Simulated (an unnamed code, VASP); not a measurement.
**Zr2Cu in two plane-wave programs**

One calculation is typed for both programs; each brings its own data sets. How far apart do they land? The cell is taken from a series of runs on this material, whose earlier steps may have relaxed, scaled, displaced or heated it; both programs get it as it stands.

Main program and level: unnamed code; plane waves, with VASP 6.6.1 beside it; PBEsol.

## Step 1: The structure

It takes space group I4/mmm (No. 139, tetragonal). Conventional cell: a = 3.187 Å, b = 3.187 Å, c = 11.047 Å, α = 90.00°, β = 90.00°, γ = 90.00°. Zr has 4 Cu at 2.82 Å and 4 Zr at 3.10 Å nearest. Nearest to Cu lie 8 Zr at 2.82 Å. Farther neighbours are not listed.

Structure file:

```cif
data_structure
_symmetry_space_group_name_H-M 'P 1'
_symmetry_Int_Tables_number 1
_cell_length_a 5.9656
_cell_length_b 5.9656
_cell_length_c 5.9656
_cell_angle_alpha 149.010
_cell_angle_beta 149.010
_cell_angle_gamma 44.396
_cell_volume 56.12
loop_
_atom_site_label
_atom_site_type_symbol
_atom_site_fract_x
_atom_site_fract_y
_atom_site_fract_z
_atom_site_occupancy
Zr1 Zr 0.34651 0.34651 0.00000 1
Zr2 Zr 0.65349 0.65349 0.00000 1
Cu3 Cu 0.00000 0.00000 0.00000 1
```

## Step 2: VASP: relaxation of cell and atoms, PBEsol, pair 1

The relaxed volume is the usual yardstick between codes: in a stiff, nearly cubic crystal its relative difference is about their pressure difference at one cell divided by the bulk modulus.

Lines of VASP's logs that name or quote its potential files are left out.

INCAR

```
SYSTEM = Zr2Cu
PREC = Accurate
ENCUT = 600
EDIFF = 1E-07
NELM = 120
ISMEAR = 1
SIGMA = 0.2
LREAL = .FALSE.
ALGO = Normal
GGA = PS
NBANDS = 23
LASPH = .TRUE.
LORBIT = 11
LWAVE = .FALSE.
LCHARG = .FALSE.
ISIF = 3
IBRION = 2
NSW = 80
EDIFFG = -0.005
GGA_COMPAT = .FALSE.
NELMIN = 4
KPAR = 2
```

POSCAR

```
Zr2Cu
1.0
   -1.5937110000      1.5937110000      5.5234480000
    1.5937110000     -1.5937110000      5.5234480000
    1.5937110000      1.5937110000     -5.5234480000
Zr Cu
2 1
Direct
    0.3465121786      0.3465121786      0.0000000000
    0.6534878214      0.6534878214      0.0000000000
    0.0000000000      0.0000000000      0.0000000000
```

KPOINTS

```
Automatic mesh
0
Gamma
12 12 12
0 0 0
```

The projector-augmented-wave data sets are Zr_sv and Cu (PBE family, release 64).

On the command line:

```bash
> mpirun -np 2 vasp_std
```

Numbers of over 12 decimals in the logs are rounded to 6 here.

The log of the run:

```text
[banner, memory and clock lines left out]
running    2 mpi-ranks, on    1 nodes
 distrk:  each k-point on    1 cores,    2 groups
 distr:  one band on    1 cores,    1 groups

 POSCAR found type information on POSCAR ZrCu
 POSCAR found :  2 types and       3 ions
|                                                                             |
|               ----> ADVICE to this user running VASP <----                  |
|                                                                             |
|     You enforced a specific xc type in the INCAR file but a different       |
|     [... a line on the potential file left out ...]
|     I HOPE YOU KNOW WHAT YOU ARE DOING!                                     |
|                                                                             |

 LDA part: xc-table for (Slater+PW92), standard interpolation
 POSCAR, INCAR and KPOINTS ok, starting setup
 FFT: planning ... GRIDC
 FFT: planning ... GRID_SOFT
 FFT: planning ... GRID
 WAVECAR not read
 entering main loop
       N       E                     dE             d eps       ncg     rms          rms(c)
DAV:   1     0.400186657209E+03    0.40019E+03   -0.18975E+04  7602   0.203E+03
DAV:   2     0.125105157503E+02   -0.38768E+03   -0.37589E+03  8372   0.499E+02
DAV:   3    -0.222471741988E+02   -0.34758E+02   -0.33093E+02 12027   0.138E+02
DAV:   4    -0.257185708032E+02   -0.34714E+01   -0.34521E+01 12026   0.307E+01
DAV:   5    -0.258474172597E+02   -0.12885E+00   -0.12878E+00 10636   0.579E+00    0.244E+01
DAV:   6    -0.304033580706E+02   -0.45559E+01   -0.89283E+01  9295   0.218E+02    0.156E+01
DAV:   7    -0.232237966252E+02    0.71796E+01   -0.24082E+01 10254   0.604E+01    0.596E+00
DAV:   8    -0.244101708970E+02   -0.11864E+01   -0.11300E+01 11020   0.593E+01    0.135E+01
DAV:   9    -0.229174651620E+02    0.14927E+01   -0.10945E+01 11100   0.656E+01    0.243E+00
DAV:  10    -0.228821958261E+02    0.35269E-01   -0.79572E-01 10137   0.141E+01    0.121E+00
DAV:  11    -0.228890713951E+02   -0.68756E-02   -0.10191E-01 10054   0.537E+00    0.833E-01
DAV:  12    -0.228783760316E+02    0.10695E-01   -0.18234E-02 12153   0.262E+00    0.402E-01
DAV:  13    -0.228774515362E+02    0.92450E-03   -0.20126E-03 10711   0.507E-01    0.310E-01
DAV:  14    -0.228758698072E+02    0.15817E-02   -0.36062E-03 11769   0.132E+00    0.582E-02
DAV:  15    -0.228758756995E+02   -0.58923E-05   -0.36637E-04 10773   0.110E-01    0.450E-02
DAV:  16    -0.228758511921E+02    0.24507E-04   -0.94493E-05 10344   0.202E-01    0.374E-03
DAV:  17    -0.228758522431E+02   -0.10510E-05   -0.97324E-06 10628   0.307E-02    0.516E-03
DAV:  18    -0.228758521586E+02    0.84572E-07   -0.64719E-07  7581   0.727E-03
   1 F= -.22875852E+02 E0= -.22876701E+02  d E =-.228759E+02
[...]
2 F= -.22875890E+02 E0= -.22876733E+02  d E =-.381029E-04
[...]
3 F= -.22875892E+02 E0= -.22876732E+02  d E =-.394642E-04
[...]
4 F= -.22875906E+02 E0= -.22876743E+02  d E =-.148478E-04
[...]
5 F= -.22875909E+02 E0= -.22876741E+02  d E =-.176129E-04
[...]
6 F= -.22875917E+02 E0= -.22876749E+02  d E =-.825606E-05
 trial-energy change:   -0.000008  1 .order   -0.000009   -0.000011   -0.000007
 step:   0.5971(harm=  0.5971)  dis= 0.00061  next Energy=   -22.875926 (dE=-0.165E-04)
 bond charge predicted
       N       E                     dE             d eps       ncg     rms          rms(c)
DAV:   1    -0.228759912235E+02   -0.73712E-04   -0.30559E-03  8789   0.762E-01    0.829E-02
DAV:   2    -0.228759971629E+02   -0.59394E-05   -0.83817E-04  9502   0.680E-01    0.597E-02
DAV:   3    -0.228759307949E+02    0.66368E-04   -0.34237E-04 10477   0.445E-01    0.217E-02
DAV:   4    -0.228759260721E+02    0.47228E-05   -0.40573E-05 11835   0.830E-02    0.122E-02
DAV:   5    -0.228759257702E+02    0.30189E-06   -0.22507E-06 10243   0.171E-02    0.561E-03
DAV:   6    -0.228759253945E+02    0.37577E-06   -0.12663E-06 12673   0.796E-03    0.123E-03
DAV:   7    -0.228759253773E+02    0.17134E-07   -0.12827E-07  5352   0.298E-03
   7 F= -.22875925E+02 E0= -.22876757E+02  d E =-.161417E-04
 curvature:  -0.35 expect dE=-0.628E-06 dE for cont linesearch -0.377E-06
 trial: gam=-0.08385 g(F)=  0.158E-05 g(S)=  0.234E-06 ort = 0.836E-05 (trialstep = 0.276E+00)
 search vector abs. value=  0.861E-06
 reached required accuracy - stopping structural energy minimisation
```

From OUTCAR (step 2):

```text
ion  position               nearest neighbor table
   1  0.347  0.347  0.000-   3 2.82   3 2.82   3 2.82   3 2.82   2 3.10   2 3.10   2 3.10   2 3.10
                             2 3.39
   2  0.653  0.653  0.000-   3 2.82   3 2.82   3 2.82   3 2.82   1 3.10   1 3.10   1 3.10   1 3.10
                             1 3.39
   3  0.000  0.000  0.000-   2 2.82   2 2.82   2 2.82   1 2.82   2 2.82   1 2.82   1 2.82   1 2.82

  LATTYP: Found a body centered tetragonal cell.
 ALAT       =     3.1874220000
 C/A-ratio  =     3.4657776724

 Subroutine GETGRP returns: Found 16 space group operations
 (whereof 16 operations were pure point group operations)

The static configuration has the point symmetry D_4h.

 Found    163 irreducible k-points:

   k-points           NKPTS =    163   k-points in BZ     NKDIM =    163   number of bands    NBANDS=     23

   dimension x,y,z NGX =    48 NGY =   48 NGZ =   48
   dimension x,y,z NGXF=    96 NGYF=   96 NGZF=   96

   ENCUT  =  600.0 eV  44.10 Ry    6.64 a.u.  11.91 11.91 11.91*2*pi/ulx,y,z

   NELECT =      35.0000    total number of electrons

 k-points in reciprocal lattice and weights: Automatic mesh
   0.00000000  0.00000000  0.00000000       0.001
   0.08333333  0.00000000 -0.00000000       0.005
   0.16666667  0.00000000  0.00000000       0.005
   0.25000000  0.00000000  0.00000000       0.005
   0.33333333  0.00000000  0.00000000       0.005
   0.41666667  0.00000000 -0.00000000       0.005
   0.50000000  0.00000000  0.00000000       0.002
   0.08333333  0.08333333 -0.00000000       0.005
   0.16666667  0.08333333  0.00000000       0.009
[...]
-0.41666667 -0.41666667  0.41666667       0.001
   0.50000000  0.50000000  0.50000000       0.001

 average (electrostatic) potential at core
       1 -74.2244       2 -74.2244       3 -62.4583

 E-fermi :   9.0481

 k-point     1 :       0.0000    0.0000    0.0000
  band No.  band energies     occupation
    ...
     13       5.8054      2.00000
     14       5.8054      2.00000
     15       5.9091      2.00000
     16       7.2131      2.00000
     17       8.7258      2.04506
     18       9.3526     -0.05327
     19      11.0173     -0.00000
     20      11.0173     -0.00000
     21      11.1435     -0.00000
     22      11.7771     -0.00000
    ...

 k-point     2 :       0.0833    0.0000   -0.0000
  band No.  band energies     occupation
    ...
     13       5.8030      2.00000
     14       5.8883      2.00000
     15       6.0269      2.00000
     16       7.3260      2.00000
     17       8.6073      2.00782
     18       9.3887     -0.03685
     19      10.6727     -0.00000
     20      10.7962     -0.00000
     21      10.9478     -0.00000
     22      11.5844     -0.00000
    ...

 k-point     3 :       0.1667    0.0000    0.0000
  band No.  band energies     occupation
    ...
     13       5.7931      2.00000
     14       5.8309      2.00000
     15       6.4023      2.00000
     16       7.6338      2.00000
     17       8.2548      2.00000
     18       9.5678     -0.00147
     19      10.2186     -0.00000
     20      10.3577     -0.00000
     21      10.7950     -0.00000
     22      11.2076     -0.00000
    ...

  Total        0.0021292      0.0021292     -0.0023416      0.0000000      0.0000000      0.0000000
  in kB        0.0607174      0.0607174     -0.0667742      0.0000000      0.0000000      0.0000000
  external PRESSURE =       0.0182202 kB  Pullay stress =       0.0000000 kB

  energy-cutoff  :      600.00
  volume of cell :       56.18
      direct lattice vectors                 reciprocal lattice vectors
    -1.594901795  1.594901795  5.521931241     0.000000000  0.313498926  0.090548031
     1.594901795 -1.594901795  5.521931241     0.313498926  0.000000000  0.090548031
     1.594901795  1.594901795 -5.521931241     0.313498926  0.313498926  0.000000000

 POSITION                                       TOTAL-FORCE (eV/Angst)
 -----------------------------------------------------------------------------------
      0.00000      0.00000      3.82496         0.000000      0.000000      0.004042
      0.00000      0.00000      7.21890        -0.000000     -0.000000     -0.004042
      0.00000      0.00000      0.00000         0.000000      0.000000     -0.000000
 -----------------------------------------------------------------------------------
    total drift:                                0.000000      0.000000     -0.000000

  FREE ENERGIE OF THE ION-ELECTRON SYSTEM (eV)
  ---------------------------------------------------
  free  energy   TOTEN  =       -22.8759253773 eV

  energy  without entropy=      -22.8784199324  energy(sigma->0) =      -22.87675690

 reached required accuracy - stopping structural energy minimisation

 total charge
# of ion       s       p       d       tot
------------------------------------------
    1        2.233   5.970   1.635   9.838
    2        2.233   5.970   1.635   9.838
    3        0.553   0.367   9.111  10.030
--------------------------------------------------
tot          5.018  12.307  12.381  29.706

[... 3 further parts left out ...]
```

## Step 3: unnamed code: relaxation of cell and atoms, PBEsol, pair 1

The unnamed code runs on its default PAW (the set named soft_2) files.

The same cell, functional, mesh and smearing now go to the unnamed code, which takes its cutoff from its data sets.

input.yaml

```yaml
crystal:
  lattice:
    - [-1.5937106057, 1.5937106057, 5.5234484407]
    - [1.5937106057, -1.5937106057, 5.5234484407]
    - [1.5937106057, 1.5937106057, -5.5234484407]
  atoms:
    - { symbol: Zr, position: [0.3465121891, 0.3465121891, 0.0] }
    - { symbol: Zr, position: [0.6534878109, 0.6534878109, 0.0] }
    - { symbol: Cu, position: [0.0, 0.0, 0.0] }
kpoints:
  mp_grid: { grid: [12, 12, 12] }
hamiltonian:
  xc: pbesol
scf:
  occupations: { method: methfessel_paxton, width: 0.2 }
output:
  forces: true
  stress: true
  eigenvalues: true
relax:
  adjacent_minimum: "off"
  f_tol: 0.001
  max_steps: 60
  cell: { stress_tol: 0.01 }
```

On the command line:

```bash
> dft run input.yaml --threads 4 --pin off --max-ram 8192MiB --backend cpu --events-out ev --progress --plain --runs-dir out
```

The log of the run:

```text
basis.fft_grid_basis auto: the FFT boxes are laid along the combinations [[1, 0, 1], [0, 1, 1], [0, 0, 1]] of the cell's own vectors, 3.187, 3.187 and 5.966 Å long. The dense box has 24×24×40 points. Along the cell's own vectors, as sized, it would have 40×40×40, 2.78 times as many. Of the 16 symmetry operations that the crystal satisfies within crystal.symmetry.tolerance (time reversal apart; of a slab, those that k [...]
Engine: dft, aarch64-unknown-linux-gnu
Pseudopotentials: kind: paw
Pseudopotential: Zr, paw, valence charge 12, recommended cutoff 420 eV (normal), Zr.paw
Pseudopotential: Cu, paw, valence charge 19, recommended cutoff 420 eV (normal), Cu.paw
Functional definition: PBEsol
  exchange = pbesol_x
  correlation = pbesol_c
Crystal: 3 atoms, lattice volume = 56.116 Å³
Basis set: ecut = 420 eV, 1103 PW (Γ), FFT grids on a1+a3, a2+a3, a3, exchange–correlation on 48×48×80 points (8 copies of the dense FFT grid, shifted against one another)
Bands: 26, of which v1, the nominal top of the filled ones, is band 22 counted from 1 (21 counted from 0)
Symmetry: 16 space group operations
Space group: I4/mmm (ITA 139), of the structure as read, at distance tolerance 3.8e-5 Å
k-points: 163 of 1728
Non-local potential: Zr, projectors of the file, l = 0: 3, l = 1: 2, l = 2: 2, l = 3: 2
Non-local potential: Cu, projectors of the file, l = 0: 3, l = 1: 2, l = 2: 3, l = 3: 1
PAW form: soft (Blöchl's): semilocal exchange-correlation on the pseudo side does not see the compensation charge
PAW frozen core: Zr, regenerated for the run's functional, and the local potential with it (the file was generated under x = pbe(κ = 0.804, μ = 0.219515), c = pbe(β = 0.066725))
PAW frozen core: Cu, regenerated for the run's functional, and the local potential with it (the file was generated under x = pbe(κ = 0.804, μ = 0.219515), c = pbe(β = 0.066725))
PAW one-centre angular grid: Zr, 590 points (default); XC on 64 Gauss nodes
PAW one-centre angular grid: Cu, 590 points (default); XC on 64 Gauss nodes
Initial density: superposition of atomic densities (neutral atoms: chi_scale 0, normalization atom), corrected by the library's trained network
Initial wavefunctions: pseudopotential atomic-orbital guess
Functional: x = pbesol(κ = 0.804, μ = 0.123457), c = pbesol(β = 0.046)
SCF iter   1: F=—  HF=-14846.464567 eV  |F-HF|=—  |Δ(HF+E_count)|=         —  Δρ=1.23e-2  dr2=6.75e-2  ethr=1.77e-3  ⟨swp⟩=3.9  Hψ=14435  notcnv=0
preconditioner: auto → Kerker (q_TF=auto, 2.610 Å⁻¹)  [metal: Δε(μ)=0.003 eV  Ē_g=13.453 eV  σ=0.200 eV  W_gap=0.01  n_scr=20 (ndim 8)  ℏωp=27.6 eV  f_vac=0.000  D(μ)=1.75/eV (n_scr^D=12)]
SCF iter   2: F=—  HF=-14846.457178 eV  |F-HF|=—  |Δ(HF+E_count)|=   7.39e-3  S|Δr|=    0.00e0  Δρ=3.03e-3  dr2=5.70e-3  ethr=1.57e-4  ⟨swp⟩=2.0  Hψ=6320  notcnv=0
SCF iter   3: F=—  HF=-14846.456334 eV  |F-HF|=—  |Δ(HF+E_count)|=   8.44e-4  S|Δr|=    0.00e0  Δρ=2.12e-3  dr2=3.33e-3  ethr=1.33e-5  ⟨swp⟩=2.1  Hψ=5230  notcnv=0
SCF iter   4: F=—  HF=-14846.455938 eV  |F-HF|=—  |Δ(HF+E_count)|=   3.95e-4  S|Δr|=    0.00e0  Δρ=3.35e-4  dr2=7.97e-5  ethr=7.74e-6  ⟨swp⟩=2.1  Hψ=5286  notcnv=0
SCF iter   5: F=—  HF=-14846.455926 eV  |F-HF|=—  |Δ(HF+E_count)|=   1.24e-5  S|Δr|=    0.00e0  Δρ=1.02e-4  dr2=5.43e-6  ethr=1.85e-7  ⟨swp⟩=2.0  Hψ=6596  notcnv=0
SCF iter   6: F=—  HF=-14846.455927 eV  |F-HF|=—  |Δ(HF+E_count)|=   6.44e-7  S|Δr|=    0.00e0  Δρ=2.23e-5  dr2=2.60e-7  ethr=1.26e-8  ⟨swp⟩=2.0  Hψ=5626  notcnv=0
SCF iter   7: F=-14846.455927 eV  HF=-14846.455927 eV  |F-HF|=2.08e-8  |Δ(HF+E_count)|=   5.69e-8  S|Δr|=    0.00e0  Δρ=7.75e-6  dr2=2.78e-8  ethr=2.33e-10  ⟨swp⟩=4.0  Hψ=14701  notcnv=0
SCF 1 converged in 7 iterations: F = -14846.455927 eV  dr2 = 2.78e-8
  greatest PAW one-centre occupation: 1.000 electrons in one spin orbital (limit 2), on the Cu atom at site 2 (counted from 0), in its partial waves of l = 0
relax step   1: F+E_penalty+E_count = -14846.45592657 eV  Δ(F+E_penalty+E_count) = +0.000e0 eV  max|allowed force component| = 8.851e-3 eV/Å  Δτ_max = 0.0000 Å  P = -0.061 GPa  Ω = 56.116 Å³  (7 SCF iters, dr2 threshold 1.00e-7 eV, accepted)
[...]
relax step   2: F+E_penalty+E_count = -14846.45573038 eV  Δ(F+E_penalty+E_count) = +1.962e-4 eV  max|allowed force component| = 5.172e-2 eV/Å  Δτ_max = 0.0037 Å  P = +0.225 GPa  Ω = 55.993 Å³  energy of the carried Pulay correction = +2.327e-5 eV  (6 SCF iters, dr2 threshold 2.61e-8 eV, rejected (line search))
[...]
relax step   3: F+E_penalty+E_count = -14846.45594793 eV  Δ(F+E_penalty+E_count) = -2.136e-5 eV  max|allowed force component| = 1.345e-4 eV/Å  Δτ_max = 0.0005 Å  P = +0.008 GPa  Ω = 56.085 Å³  energy of the carried Pulay correction = +5.865e-6 eV  (9 SCF iters, accepted)
[...]
relax step   4: F+E_penalty+E_count = -14846.45594820 eV  Δ(F+E_penalty+E_count) = -2.647e-7 eV  max|allowed force component| = 6.113e-4 eV/Å  Δτ_max = 0.0000 Å  P = +0.002 GPa  Ω = 56.088 Å³  energy of the carried Pulay correction = +5.296e-6 eV  (4 SCF iters, dr2 threshold 5.89e-10 eV, accepted)
[...]
relax step   5: F+E_penalty+E_count = -14846.45594308 eV  Δ(F+E_penalty+E_count) = +5.120e-6 eV  max|allowed force component| = 6.096e-4 eV/Å  Δτ_max = 0.0000 Å  P = +0.002 GPa  Ω = 56.088 Å³  stress off target by 4.97e-3 GPa  SCF on the basis re-selected at this cell (its energy is not comparable with the rows above)  (6 SCF iters)
basis re-selected at this cell: Δ(F+E_penalty+E_count) = +5.120e-6 eV, ΔP = +0.000 GPa vs the last step (what re-selecting the basis moved, of the pressure what is left beyond the Pulay correction that the steps carried, after the strain that the cell walked since its last selection, with what the two solves' SCF thresholds leave and, on support functions, any second-order correction that the steps lacked; it is no m [...]
SCF converged after 6 iterations
Stability not checked: this state was not tested for a lower state beside it, because cold or Methfessel-Paxton smearing, or corrected tetrahedra, fill the levels in a way that the test cannot read (fill_not_monotonic; see scf.lower_state_search)
Free energy (F): -14846.455943 eV
Harris-Foulkes:  -14846.455943 eV  (|F-HF|=0.00e0)
Internal energy: -14846.458381 eV  (E = F + TS)
E sigma→0 (E₀):  -14846.456553 eV
Entropy (-TS):   0.002438 eV (0.813 meV/atom)
Fermi energy:    15.159379 eV
--- Per-component energies (eV) ---
  E_band       = -563.480379
  E_kinetic    = 967.504161
  E_local      = -6374.021539  (includes V_loc(G=0)·N_el)
  E_nonlocal   = 551.116428
  E_hartree    = 2697.966128
  E_xc         = -410.779722
  E_vxc        = -497.166606  (∫ρ·V_xc dr)
  E_paw        = -7423.348361  (= ΣΔE_a)
  E_vpaw       = -606.845361  (= ΣTr[D̂ρ^β])
  E_aug_tail   = 0.000304  (compensation charges beyond the density's cutoff)
  E_ewald      = -4855.433422
  E_core_change = 0.537643  (= ΣΔE_core)
  E_smearing   = 0.002438  (= −TS)
  E_closure    = -0.000000  (closes the sum)
  Σ components = -14846.455943   (vs F -14846.455943, Δ=0.00e0)
--- Forces (eV/Å), atoms counted from 1 ---
  atom   1  Zr     0.00000000     0.00000000     0.00060963
  atom   2  Zr     0.00000000     0.00000000    -0.00060963
  atom   3  Cu     0.00000000     0.00000000     0.00000000
  max |Σ_I F_I| component: 1.30e-18 eV/Å
--- Stress (GPa, compression-positive) ---
        0.004974       0.000000       0.000000
        0.000000       0.004974       0.000000
        0.000000       0.000000      -0.003013
  P = ⅓ Tr σ = 0.0023 GPa (0.023 kbar)
--- Band table (eV; the first three rows and the last of 163) ---
  k-point 0: bands = [... 18 lower, 12.0483, 13.3254, 14.8512, 15.4714, 17.1387, 17.1387, 17.2435, 17.8807]
  k-point 1: bands = [... 18 lower, 12.3054, 13.5334, 14.6630, 15.5047, 16.5999, 16.7961, 16.9990, 17.8475]
  k-point 2: bands = [... 18 lower, 13.0274, 14.0273, 14.2070, 15.5003, 16.3177, 16.3581, 16.7604, 17.1524]
  k-point 162: bands = [... 18 lower, 12.0521, 13.7222, 14.2125, 15.2469, 16.1809, 16.1809, 18.0846, 18.6986]
--- Relaxed structure (4 steps of the walk, 3 accepted, 1 SCFs on fresh bases) ---
  F+E_penalty+E_count = -14846.45594308 eV   max|allowed force component| = 6.096e-4 eV/Å   (the final SCF, on the basis selected at the relaxed cell)
  cell:  # Å, volume = 56.0883 Å³
    - [-1.593896, 1.593896, 5.519403]
    - [1.593896, -1.593896, 5.519403]
    - [1.593896, 1.593896, -5.519403]
  atoms:
    - { symbol: Zr, position: [0.346465, 0.346465, 0] }
    - { symbol: Zr, position: [0.653535, 0.653535, 0] }
    - { symbol: Cu, position: [0, 0, 0] }
```

Run time: 14 s. Hardware: 4 threads of Arm Neoverse V2, shared host; peak memory 0.52 GiB.

Reading the cycles: dr2 is the Hartree energy of the density residual (eV), the measure of convergence; HF is the Harris–Foulkes estimate of the energy, which meets the free energy F at convergence.

## Step 4: Side by side

Known differences besides the potentials themselves: the data sets hold 43 valence electrons in the unnamed code (on its default PAW (the set named soft_2) files) and 35 in VASP; the cutoff is 420 eV in the unnamed code and 600 eV in VASP; the unnamed code makes its cores anew for this functional, VASP keeps those of its PBE data sets; the unnamed code adds a Pulay correction to the stress that steers its cell, VASP none. Total energies have different zeros and are not compared.

The two programs side by side:

```
                                         quantity  unnamed  VASP  difference
                                      volume (Å³)   56.09  56.18     -0.17 %
edge a after relaxation, in the typed setting (Å)   5.962  5.965     -0.05 %
```

(Continued in part 2 of 2.)

[Lines on the potential files, build, host, timing and source positions are cut from VASP's logs without a mark.]

[Logs are printed without paths, hosts, clocks, repeated set-up lines and the standing remarks that a program may print on its own settings, such as how far it seeks lower states.]

[Hosts, paths, dates, database ids (printed as entryN), source tags and the programs' standing remarks are cut or masked in the printed files.]

[VASP runs that did not converge can be left out without a line of their own.]
